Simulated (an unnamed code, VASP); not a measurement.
# Cross-check of HfSeS between VASP and the unnamed code, part 2 of 2

One calculation is typed for both programs; each brings its own data sets. How far apart do they land? The cell is taken from a series of runs on this material, whose earlier steps may have relaxed, scaled, displaced or heated it; both programs get it as it stands.

VASP 6.6.1 and the unnamed code.

So far: The starting structure; VASP: zone-centre phonons, PBEsol with D4.

## (3) the unnamed code: zone-centre phonons, PBEsol with D4

Level of this step: the unnamed code beside VASP: Kohn-Sham DFT, plane waves, PBEsol with D4 (unnamed code).

The unnamed code runs on its default PAW (the set named soft_2) files.

The same cell, functional, mesh and smearing now go to the unnamed code, which takes its cutoff from its data sets.

input.yaml reads:

```yaml
crystal:
  lattice:
    - [3.6245334484, -2.826e-07, 0.0]
    - [-1.8122664794, 3.1389381845, 0.0]
    - [0.0, 0.0, 5.8735382465]
  atoms:
    - { symbol: Hf, position: [0.0, 0.0, 0.9872428837] }
    - { symbol: Se, position: [0.3333333333, 0.6666666667, 0.2646622932] }
    - { symbol: S, position: [0.6666666667, 0.3333333333, 0.7480948231] }
total_charge: 0.12
kpoints:
  mp_grid: { grid: [12, 12, 6] }
hamiltonian:
  xc: pbesol
  dispersion: d4
scf:
  occupations: { method: fermi_dirac, width: 0.1 }
  n_extra_bands: 9
output:
  eigenvalues: true
phonons:
  method: dfpt
```

On the command line:

```sh
> dft run input.yaml --threads 4 --pin off --max-ram 8192MiB --backend cpu --events-out ev --progress --plain --runs-dir out
```

Numbers of over 12 decimals in the logs are rounded to 6 here.

What it wrote:

```text
scf.n_extra_bands = 9 over 24 filled bands (N_el = 47.9): the run solves 33 bands
Engine: dft, aarch64-unknown-linux-gnu
Pseudopotentials: kind: paw
Pseudopotential: Hf, paw, valence charge 26, recommended cutoff 420 eV (normal), Hf.paw
Pseudopotential: Se, paw, valence charge 16, recommended cutoff 420 eV (normal), Se.paw
Pseudopotential: S, paw, valence charge 6, recommended cutoff 420 eV (normal), S.paw
Functional definition: PBEsol
  exchange = pbesol_x
  correlation = pbesol_c
Crystal: 3 atoms, lattice volume = 66.824 Å³
Basis set: ecut = 420 eV, 1303 PW (Γ), exchange–correlation on 50×50×80 points (8 copies of the dense FFT grid, shifted against one another)
Bands: 33, of which v1, the nominal top of the filled ones, is band 24 counted from 1 (23 counted from 0)
Symmetry: 6 space group operations
k-points: 242 of 864 (irreducible under 2 space group operations, time reversal used)
Non-local potential: Hf, projectors of the file, l = 0: 3, l = 1: 2, l = 2: 2, l = 3: 3
Non-local potential: Se, projectors of the file, l = 0: 2, l = 1: 2, l = 2: 3, l = 3: 1
Non-local potential: S, projectors of the file, l = 0: 2, l = 1: 2, l = 2: 2
PAW form: soft (Blöchl's): semilocal exchange-correlation on the pseudo side does not see the compensation charge
PAW frozen core: Hf, regenerated for the run's functional, and the local potential with it (the file was generated under x = pbe(κ = 0.804, μ = 0.219515), c = pbe(β = 0.066725))
PAW frozen core: Se, regenerated for the run's functional, and the local potential with it (the file was generated under x = pbe(κ = 0.804, μ = 0.219515), c = pbe(β = 0.066725))
PAW frozen core: S, regenerated for the run's functional, and the local potential with it (the file was generated under x = pbe(κ = 0.804, μ = 0.219515), c = pbe(β = 0.066725))
PAW one-centre angular grid: Hf, 590 points (default); XC on 64 Gauss nodes
PAW one-centre angular grid: Se, 590 points (default); XC on 64 Gauss nodes
PAW one-centre angular grid: S, 110 points (default); XC on 64 Gauss nodes
Initial density: superposition of atomic densities (neutral atoms scaled as one to the charged cell's electrons: chi_scale 0, normalization atom), corrected by the library's trained network
Initial wavefunctions: pseudopotential atomic-orbital guess
Functional: x = pbesol(κ = 0.804, μ = 0.123457), c = pbesol(β = 0.046)
SCF iter   1: F=—  HF=-21913.394078 eV  |F-HF|=—  |Δ(HF+E_count)|=         —  Δρ=1.59e-2  dr2=3.95e-1  ethr=1.77e-3  ⟨swp⟩=5.1  Hψ=30708  notcnv=0  defer=19
preconditioner: auto → LDOS  [metal: Δε(μ)=0.063 eV  Ē_g=14.387 eV  σ=0.100 eV  W_gap=0.15  n_scr=22 (ndim 8)  ℏωp=24.8 eV  f_vac=0.058  D(μ)=0.47/eV (n_scr^D=2)  β→1.0]
SCF iter   2: F=—  HF=-21913.640472 eV  |F-HF|=—  |Δ(HF+E_count)|=   2.46e-1  Δρ=2.54e-2  dr2=1.53e0  ethr=8.25e-4  ⟨swp⟩=3.0  Hψ=19055  notcnv=0  defer=443  recentre
SCF iter   3: F=—  HF=-21913.301852 eV  |F-HF|=—  |Δ(HF+E_count)|=   3.39e-1  Δρ=2.88e-3  dr2=1.38e-2  ethr=8.25e-4  ⟨swp⟩=3.0  Hψ=15186  notcnv=0  defer=443
SCF iter   4: F=—  HF=-21913.298947 eV  |F-HF|=—  |Δ(HF+E_count)|=   2.90e-3  Δρ=4.89e-4  dr2=8.04e-5  ethr=2.88e-5  ⟨swp⟩=1.7  Hψ=8968  notcnv=0  defer=435
SCF iter   5: F=—  HF=-21913.299033 eV  |F-HF|=—  |Δ(HF+E_count)|=   8.56e-5  Δρ=3.32e-4  dr2=5.35e-5  ethr=1.68e-7  ⟨swp⟩=2.0  Hψ=13335  notcnv=0  defer=435
SCF iter   6: F=—  HF=-21913.299002 eV  |F-HF|=—  |Δ(HF+E_count)|=   3.09e-5  Δρ=6.71e-5  dr2=2.24e-6  ethr=1.12e-7  ⟨swp⟩=2.0  Hψ=13309  notcnv=0  defer=435
SCF iter   7: F=—  HF=-21913.299001 eV  |F-HF|=—  |Δ(HF+E_count)|=   8.95e-7  Δρ=1.31e-5  dr2=1.17e-7  ethr=4.67e-9  ⟨swp⟩=2.0  Hψ=13603  notcnv=0  defer=435
SCF iter   8: F=—  HF=-21913.299001 eV  |F-HF|=—  |Δ(HF+E_count)|=   1.12e-7  Δρ=4.36e-6  dr2=1.39e-8  ethr=2.43e-10  ⟨swp⟩=2.0  Hψ=13076  notcnv=0  defer=435
SCF iter   9: F=—  HF=-21913.299001 eV  |F-HF|=—  |Δ(HF+E_count)|=   3.29e-9  Δρ=1.64e-6  dr2=1.15e-9  ethr=2.90e-11  ⟨swp⟩=2.0  Hψ=9447  notcnv=0  defer=435
SCF iter  10: F=—  HF=-21913.299001 eV  |F-HF|=—  |Δ(HF+E_count)|=  1.75e-10  Δρ=1.55e-7  dr2=2.55e-11  ethr=2.40e-12  ⟨swp⟩=2.0  Hψ=13311  notcnv=0  defer=435
SCF iter  11: F=-21913.299001 eV  HF=-21913.299001 eV  |F-HF|=3.64e-12  |Δ(HF+E_count)|=  3.64e-12  Δρ=2.59e-8  dr2=4.27e-13  ethr=1.00e-12  ⟨swp⟩=10.2  Hψ=41683  notcnv=0
SCF 1 converged in 11 iterations: F = -21913.299001 eV  dr2 = 4.27e-13
  greatest PAW one-centre occupation: 1.000 electrons in one spin orbital (limit 2), on the Se atom at site 1 (counted from 0), in its partial waves of l = 2
DFPT response loops at Γ: preconditioner auto → Kerker (q_TF=auto, 2.581 Å⁻¹) (partly filled bands, converged f_vac=0.054); β = 1.00, the filter's whole step (`scf.mixing.beta` (0.50) is not read by the response loops under this deck's `scf.mixing.preconditioner`; to damp them name `kerker` or `kerker_dos`, under which they read `scf.mixing.beta`, and type it under 1.00, their step now; both keys bind the ground state too); Broyden in place of MSR1
SCF converged after 11 iterations
Free energy (F): -21913.299001 eV
Harris-Foulkes:  -21913.299001 eV  (|F-HF|=3.64e-12)
Internal energy: -21913.282836 eV  (E = F + TS)
E sigma→0 (E₀):  -21913.290918 eV
Entropy (-TS):   -0.016165 eV (-5.388 meV/atom)
Fermi energy:    10.633878 eV
--- Per-component energies (eV) ---
  E_band       = -510.798313
  E_kinetic    = 645.972885
  E_local      = -9959.152453  (includes V_loc(G=0)·N_el)
  E_nonlocal   = -1802.584986
  E_hartree    = 4710.079455
  E_xc         = -496.172564
  E_vxc        = -450.168861  (∫ρ·V_xc dr)
  E_paw        = -9258.173976  (= ΣΔE_a)
  E_vpaw       = 1634.976744  (= ΣTr[D̂ρ^β])
  E_aug_tail   = -0.000575  (compensation charges beyond the density's cutoff)
  E_ewald      = -5755.051856
  E_disp       = -0.520257  (pairwise vdW)
  E_core_change = 2.321491  (= ΣΔE_core)
  E_smearing   = -0.016165  (= −TS)
  E_closure    = -0.000000  (closes the sum)
  E_deformation_potential = 2.106784  (in the stress; not in F)
  Σ components = -21913.299001   (vs F -21913.299001, Δ=0.00e0)
--- Band table (eV; the first three rows and the last of 242) ---
  k-point 0: bands = [... 20 lower, 7.9395, 10.8736, 10.9831, 10.9831, 12.4962, 12.4962, 12.8795, 15.6632, ... 5 higher]
  k-point 1: bands = [... 20 lower, 7.9536, 10.2735, 10.9270, 10.9270, 12.4826, 12.4826, 13.0631, 15.9361, ... 5 higher]
  k-point 2: bands = [... 20 lower, 7.9827, 9.1766, 10.8184, 10.8184, 12.4549, 12.4549, 13.2161, 16.2420, ... 5 higher]
  k-point 241: bands = [... 20 lower, 7.7379, 8.3194, 8.7772, 9.1930, 12.9102, 13.1758, 14.6414, 15.8727, ... 5 higher]
--- Phonons (Γ-DFPT): 6 representative perturbations + reference, on 242 of 864 k-points (Σ response iterations 22) ---
  k mesh reduced under 2 symmetry operations, with k and −k counted as one. Each operation leaves every solved perturbation unchanged. A smaller set is not used because it would not reduce the number of displacements times k-points to solve
  ASR residual: 2.108e-4 → 0.000e0 eV/Å²; symmetrization residual: 3.746e-5 eV/Å²
  pairwise dispersion correction: d4 (s6 = 1.0, s8 = 1.71885698, s9 = 1.0, a1 = 0.47901421, a2_bohr = 5.96771589), with the weights of each atom's references fixed at the reference crystal's, and the forces and stress that the weights' published response gives there kept as a pressure on the atom's counted neighbours (hamiltonian.dispersion)
  ASR residual per site (eV/Å²): 2.11e-4 2.22e-5 4.45e-5
  Γ frequencies (cm⁻¹): 0.00 0.00 0.00 121.23 121.23 215.12 227.34 227.34 301.17
  non-analytic LO–TO correction: not included (Born effective charges unavailable; polar crystals: no LO–TO splitting at Γ)
```

Wall time 97 s (4 threads of Arm Neoverse V2, shared host); peak memory 1.8 GiB.

The column dr2 measures how far the density is from self-consistency, as an energy; F and HF (Harris–Foulkes) agree once it is small.

## (4) Side by side

Known differences besides the potentials themselves: the cutoff is 420 eV in the unnamed code and 500 eV in VASP; the unnamed code makes its cores anew for this functional, VASP keeps those of its PBE data sets; the unnamed code takes the dispersion share of the force constants at frozen C6 weights, VASP differentiates the full forces; VASP uses finite displacements, the unnamed code perturbation theory. Total energies have different zeros and are not compared.

The two programs side by side:

```csv
quantity,unnamed code,VASP,difference
optical mode 1 to 2 (cm⁻¹),121.2,120.8,+0.33 %
optical mode 3 (cm⁻¹),215.1,215.3,-0.07 %
optical mode 4 to 5 (cm⁻¹),227.3,227.0,+0.14 %
optical mode 6 (cm⁻¹),301.2,301.9,-0.25 %
```

Modes are paired by rising frequency, not by their patterns, so a pair may set unlike modes beside each other; they are those without the splitting of longitudinal modes. The cell carries a charge of +0.12 e against a uniform background, so its pressure also hangs on how the neutralising background is counted, and in a defect's cell a gap may be the spacing between its levels.

## (5) Outcome

```json
{
  "r.m.s. difference of the optical zone-centre modes, each program's sorted by frequency (zone-centre phonons, PBEsol with D4)": "0.43 cm⁻¹"
}
```

What this shows: The r.m.s. difference of the optical zone-centre modes, each program's sorted by frequency is 0.43 cm⁻¹ (zone-centre phonons, PBEsol with D4). The data sets hold unlike numbers of valence electrons (47.88 in the unnamed code and 21.88 in VASP), so part of the differences may come from the potentials. Such differences can come from data sets, numerical settings and the points named under the comparisons, not from the functional's error against experiment.

[Lines on the potential files, build, host, timing and source positions are cut from VASP's logs without a mark.]

[Logs are printed without paths, hosts, clocks, repeated set-up lines and the standing remarks that a program may print on its own settings, such as how far it seeks lower states.]

[Hosts, paths, dates, database ids (printed as entryN), source tags and the programs' standing remarks are cut or masked in the printed files.]

[VASP runs that did not converge can be left out without a line of their own.]
